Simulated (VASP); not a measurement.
# ReB2 (P6_3/mmc) in VASP: single point with PBEsol

Aim: the single point of ReB2 with PBEsol.

Everything below comes from runs of VASP 6.6.1. Logs are shortened: lines on timing, memory, paths and dates and some standing lists are left out, and cuts for length are marked.

**1. Starting point**

Symmetry: P6_3/mmc, No. 194, hexagonal system. The conventional cell has a = 2.900 Å, b = 2.900 Å, c = 7.478 Å, α = 90.00°, β = 90.00°, γ = 120.00°. Re (site symmetry -6m2) is surrounded by 8 B at 2.23 to 2.26 Å. Around B (site symmetry 3m) lie 3 B at 1.82 Å.

**2. Single point, PBEsol**

INCAR

```
SYSTEM = ReB2
PREC = Accurate
ENCUT = 520
EDIFF = 1E-7
ISMEAR = -1
SIGMA = 0.2
LREAL = .FALSE.
LASPH = .TRUE.
NELM = 100
ALGO = Normal
ISIF = 2
LWAVE = .FALSE.
LCHARG = .FALSE.
GGA = PS
NBANDS = 22
```

KPOINTS

```
Automatic mesh
0
G
  5 5 2
  0 0 0
```

POSCAR

```
ReB2
1.0
    2.9000000000      0.0000000000      0.0000000000
   -1.4500000000      2.5114736710      0.0000000000
    0.0000000000      0.0000000000      7.4780000000
Re B
2 4
Direct
    0.3333333333      0.6666666667      0.2500000000
    0.6666666667      0.3333333333      0.7500000000
    0.3333333333      0.6666666667      0.5480000000
    0.6666666667      0.3333333333      0.0480000000
    0.3333333333      0.6666666667      0.9520000000
    0.6666666667      0.3333333333      0.4520000000
```

Potentials or basis: VASP PAW PBE potentials, release 64 (Re, B).

On the command line:

```
$ cat potpaw_PBE.64/Re/POTCAR potpaw_PBE.64/B/POTCAR > POTCAR
$ mpirun -np 1 vasp_std > vasp.out
```

OUTCAR:

```text
SYSTEM = ReB2
   PREC = Accurate
   ENCUT = 520
   EDIFF = 1E-7
   ISMEAR = -1
   LREAL = .FALSE.
   LASPH = .TRUE.
   NELM = 100
   ISIF = 2
   GGA = PS

 ion  position               nearest neighbor table
   1  0.333  0.667  0.250-   3 2.23   5 2.23   4 2.26   6 2.26   4 2.26   6 2.26   4 2.26   6 2.26

   2  0.667  0.333  0.750-   4 2.23   6 2.23   3 2.26   5 2.26   3 2.26   5 2.26   5 2.26   3 2.26

   3  0.333  0.667  0.548-   6 1.82   6 1.82   6 1.82   1 2.23   2 2.26   2 2.26   2 2.26
   4  0.667  0.333  0.048-   5 1.82   5 1.82   5 1.82   2 2.23   1 2.26   1 2.26   1 2.26
   5  0.333  0.667  0.952-   4 1.82   4 1.82   4 1.82   1 2.23   2 2.26   2 2.26   2 2.26
   6  0.667  0.333  0.452-   3 1.82   3 1.82   3 1.82   2 2.23   1 2.26   1 2.26   1 2.26

  LATTYP: Found a hexagonal cell.
 ALAT       =     2.9000000000
 C/A-ratio  =     2.5786206897

  Lattice vectors:

 A1 = (   2.9000000000,   0.0000000000,   0.0000000000)
 A2 = (  -1.4500000000,   2.5114736710,   0.0000000000)
 A3 = (   0.0000000000,   0.0000000000,   7.4780000000)

Analysis of symmetry for initial positions (statically):
=====================================================================
 Subroutine PRICEL returns:
 Original cell was already a primitive cell.

 Routine SETGRP: Setting up the symmetry group for a
 hexagonal supercell.

 Subroutine GETGRP returns: Found 24 space group operations
 (whereof 12 operations were pure point group operations)
 out of a pool of 24 trial point group operations.

The static configuration has the point symmetry D_3d.
 The point group associated with its full space group is D_6h.

Analysis of symmetry for dynamics (positions and initial velocities):
=====================================================================
 Subroutine PRICEL returns:
 Original cell was already a primitive cell.

 Routine SETGRP: Setting up the symmetry group for a
 hexagonal supercell.

 Subroutine GETGRP returns: Found 24 space group operations
 (whereof 12 operations were pure point group operations)
 out of a pool of 24 trial point group operations.

The dynamic configuration has the point symmetry D_3d.
 The point group associated with its full space group is D_6h.

 Subroutine INISYM returns: Found 24 space group operations
 (whereof 12 operations are pure point group operations),
 and found     1 'primitive' translations

----------------------------------------------------------------------------------------

                                     Primitive cell

  volume of cell :      54.4643

  direct lattice vectors                    reciprocal lattice vectors
     2.900000000  0.000000000  0.000000000     0.344827586  0.199086300  0.000000000
    -1.450000000  2.511473671  0.000000000     0.000000000  0.398172599  0.000000000
     0.000000000  0.000000000  7.478000000     0.000000000  0.000000000  0.133725595

  length of vectors
     2.900000000  2.900000000  7.478000000     0.398172599  0.398172599  0.133725595

  position of ions in fractional coordinates (direct lattice)
     0.333333333  0.666666667  0.250000000
     0.666666667  0.333333333  0.750000000
     0.333333333  0.666666667  0.548000000
     0.666666667  0.333333333  0.048000000
     0.333333333  0.666666667  0.952000000
     0.666666667  0.333333333  0.452000000

  ion indices of the primitive-cell ions
   primitive index   ion index
                 1           1
                 2           2
                 3           3
                 4           4
                 5           5
                 6           6

----------------------------------------------------------------------------------------

 KPOINTS: Automatic mesh

Automatic generation of k-mesh.
 Grid dimensions read from file:
 generate k-points for:    5    5    2

 Generating k-lattice:

  Cartesian coordinates                     Fractional coordinates (reciprocal lattice)
     0.068965517  0.039817260  0.000000000     0.200000000 -0.000000000  0.000000000
     0.000000000  0.079634520  0.000000000     0.000000000  0.200000000  0.000000000
     0.000000000  0.000000000  0.066862798     0.000000000  0.000000000  0.500000000

  Length of vectors
     0.079634520  0.079634520  0.066862798

  Shift w.r.t. Gamma in fractional coordinates (k-lattice)
     0.000000000  0.000000000  0.000000000

 Subroutine IBZKPT returns following result:
 ===========================================

 Found     10 irreducible k-points:

 Following reciprocal coordinates:
            Coordinates               Weight
  0.000000  0.000000  0.000000      1.000000
  0.200000  0.000000  0.000000      6.000000
  0.400000  0.000000  0.000000      6.000000
  0.200000  0.200000  0.000000      6.000000
  0.400000  0.200000  0.000000      6.000000
  0.000000  0.000000  0.500000      1.000000
  0.200000  0.000000  0.500000      6.000000
  0.400000  0.000000  0.500000      6.000000
  0.200000  0.200000  0.500000      6.000000
  0.400000  0.200000  0.500000      6.000000
   k-points           NKPTS =     10   k-points in BZ     NKDIM =     10   number of bands    NBANDS=     22
   number of dos      NEDOS =    301   number of ions     NIONS =      6
   total plane-waves  NPLWV =  32256
   dimension x,y,z NGX =    24 NGY =   24 NGZ =   56
   dimension x,y,z NGXF=    48 NGYF=   48 NGZF=  112
   ions per type =               2   4
   NGX,Y,Z   is equivalent  to a cutoff of  13.76, 13.76, 12.45 a.u.
   NGXF,Y,Z  is equivalent  to a cutoff of  27.52, 27.52, 24.90 a.u.
 SYSTEM =  ReB2
   PREC   = accura    normal or accurate (medium, high low for compatibility)
   ISTART =      0    job   : 0-new  1-cont  2-samecut
   ICHARG =      2    charge: 1-file 2-atom 10-const
   ISPIN  =      1    spin polarized calculation?
   LNONCOLLINEAR =      F non collinear calculations
   LSORBIT =      F    spin-orbit coupling
   LASPH  =      T    aspherical Exc in radial PAW
   ENCUT  =  520.0 eV  38.22 Ry    6.18 a.u.   5.39  5.39 13.90*2*pi/ulx,y,z
   NELM   =    100;   NELMIN=  2; NELMDL= -5     # of ELM steps
   EDIFF  = 0.1E-06   stopping-criterion for ELM
   LREAL  =      F    real-space projection
   EDIFFG = 0.1E-05   stopping-criterion for IOM
   NSW    =      0    number of steps for IOM
   IBRION =     -1    ionic relax: 0-MD 1-quasi-New 2-CG
   NFREE  =      0    steps in history (QN), initial steepest desc. (CG)
   ISIF   =      2    stress and relaxation
   ISYM   =      2    0-nonsym 1-usesym 2-fastsym
   POTIM  = 0.5000    time-step for ionic-motion
   TEBEG  =    0.0;   TEEND  =   0.0 temperature during run
   PSTRESS=    0.0 pullay stress
   NELECT =      26.0000    total number of electrons
   NUPDOWN=      -1.0000    fix difference up-down
   EMIN   =  10.00;   EMAX   =-10.00  energy-range for DOS
   EFERMI =   0.00;   METHOD = LEGACY
   ISMEAR =    -1;   SIGMA  =   0.20  broadening in eV -4-tet -1-fermi 0-gaus
   EFERMI_NEDOS =   21; number of points for ismear=-14 and -15
   IALGO  =     38    algorithm
   IMIX   =      4    mixing-type and parameters
     AMIX     =   0.40;   BMIX     =  1.00
     AMIX_MAG =   1.60;   BMIX_MAG =  1.00
  volume/ion in A,a.u.               =       9.08        61.26
  Fermi-wavevector in a.u.,A,eV,Ry     =   1.279466  2.417839 22.273173  1.637032
  Thomas-Fermi vector in A             =   2.411949
   LORBIT       =      0    0 simple, 1 ext, 2 COOP (PROOUT), +10 PAW based schemes
   GGA     = PS    functional components
   LHFCALC =     F    Hartree Fock is set to
   AEXX    =    0.0000 exact exchange contribution
   IVDW    =     0    specifies the selected vdW correction
   LEPSILON=     F    determine dielectric tensor
   LRPA    =     F    only Hartree local field effects (RPA)
 non-spin polarized calculation
  energy-cutoff  :      520.00
  volume of cell :       54.46
 maximum number of plane-waves:      1504
 NGX is ok and might be reduce to    24
   NGX = 11   NGY = 11   NGZ = 27

 number of electron      25.9999999 magnetization

 Free energy of the ion-electron system (eV)
  ---------------------------------------------------
  ext. energy  EPLUGINS =         0.00000000
  ---------------------------------------------------
  free energy    TOTEN  =       -57.77488201 eV

  energy without entropy =      -57.66551827  energy(sigma->0) =      -57.72020014

 E-fermi :   8.1726     XC(G=0): -13.2127

 val. band max:        8.1143237251   @ k =   0.0000   0.0000   0.0000
 cond. band min:       8.5990250475   @ k =   0.2000   0.2000   0.5000
 fundamental gap:      0.4847013225
 Fermi energy:         8.1725737017

 k-point     1 :       0.0000    0.0000    0.0000
  band No.  band energies     occupation
      1      -6.2585      2.00000
      2      -4.0534      2.00000
      3      -2.0602      2.00000
      4       0.9636      2.00000
      5       4.3050      2.00000
      6       4.4548      2.00000
[... 14 lines left out ...]
     21      14.6488      0.00000
     22      14.6488      0.00000

 k-point     2 :       0.2000    0.0000    0.0000
  band No.  band energies     occupation
      1      -5.4113      2.00000
      2      -3.5571      2.00000
      3      -0.8842      2.00000
      4       1.8859      2.00000
      5       2.7849      2.00000
      6       3.3860      2.00000
[... 14 lines left out ...]
     21      14.6116      0.00000
     22      16.9365      0.00000

 k-point     3 :       0.4000    0.0000    0.0000
  band No.  band energies     occupation
      1      -3.2218      2.00000
      2      -2.1110      2.00000
      3       0.1283      2.00000
      4       0.2105      2.00000
      5       1.0045      2.00000
      6       2.4237      2.00000
[... 14 lines left out ...]
     21      14.9614      0.00000
     22      15.8183      0.00000
[... 126 lines left out ...]
 k-point     9 :       0.2000    0.2000    0.5000
  band No.  band energies     occupation
      1      -3.3468      2.00000
      2      -3.3468      2.00000
      3       1.2917      2.00000
      4       1.2917      2.00000
      5       2.7344      2.00000
      6       2.7344      2.00000
[... 14 lines left out ...]
     21      16.8906      0.00000
     22      16.8906      0.00000

 k-point    10 :       0.4000    0.2000    0.5000
  band No.  band energies     occupation
      1      -1.5699      2.00000
      2      -1.5699      2.00000
      3      -0.0069      2.00000
      4      -0.0069      2.00000
      5       1.7953      2.00000
      6       1.7953      2.00000
[... 14 lines left out ...]
     21      16.7040      0.00000
     22      16.7042      0.00000

------------------------ aborting loop because EDIFF is reached ----------------------------------------

  FORCE on cell =-STRESS in cart. coord.  units (eV):
  Direction    XX          YY          ZZ          XY          YZ          ZX
  --------------------------------------------------------------------------------------
  -------------------------------------------------------------------------------------
  Total       -0.7431531     -0.7431531     -0.6245607      0.0000000      0.0000000      0.0000000
  in kB      -21.8613395    -21.8613395    -18.3727071      0.0000000      0.0000000      0.0000000
  external PRESSURE =     -20.6984620 kB  Pullay stress =       0.0000000 kB

 VOLUME and BASIS-vectors are now :
 -----------------------------------------------------------------------------
  energy-cutoff  :      520.00
  volume of cell :       54.46
      direct lattice vectors                 reciprocal lattice vectors
     2.900000000  0.000000000  0.000000000     0.344827586  0.199086300  0.000000000
    -1.450000000  2.511473671  0.000000000     0.000000000  0.398172599  0.000000000
     0.000000000  0.000000000  7.478000000     0.000000000  0.000000000  0.133725595

 POSITION                                       TOTAL-FORCE (eV/Angst)
 -----------------------------------------------------------------------------------
     -0.00000      1.67432      1.86950        -0.000000      0.000000      0.000000
      1.45000      0.83716      5.60850         0.000000      0.000000      0.000000
     -0.00000      1.67432      4.09794         0.000000      0.000000     -0.044920
      1.45000      0.83716      0.35894        -0.000000     -0.000000     -0.044920
     -0.00000      1.67432      7.11906         0.000000      0.000000      0.044920
      1.45000      0.83716      3.38006        -0.000000     -0.000000      0.044920
 -----------------------------------------------------------------------------------
    total drift:                               -0.000000      0.000000     -0.000000

  FREE ENERGIE OF THE ION-ELECTRON SYSTEM (eV)
  ---------------------------------------------------
  free  energy   TOTEN  =       -57.7748820147 eV

  energy  without entropy=      -57.6655182745  energy(sigma->0) =      -57.72020014
```

It took 14 s on 1 thread of Intel Xeon Platinum 8488C (Sapphire Rapids), shared host; peak memory 0.17 GiB.

What came out:

- Free energy: -57.7749 eV
- Pressure: -2.1 GPa
- Largest force: 0.045 eV/Å
- Band gap on the k mesh: none (metal or under the smearing width)

Forces on the atoms (eV/Å):
```
Re   0.000  0.000  0.000
Re   0.000  0.000  0.000
B    0.000  0.000 -0.045
B    0.000  0.000 -0.045
B    0.000  0.000  0.045
B    0.000  0.000  0.045
```

Caveat: the k mesh is coarse (spacing up to 0.50 Å⁻¹), so the values aren't converged; the PAW data sets were made with another functional, which shifts forces and pressure a little. The run has no spin-orbit coupling, so splittings on Re are missing.
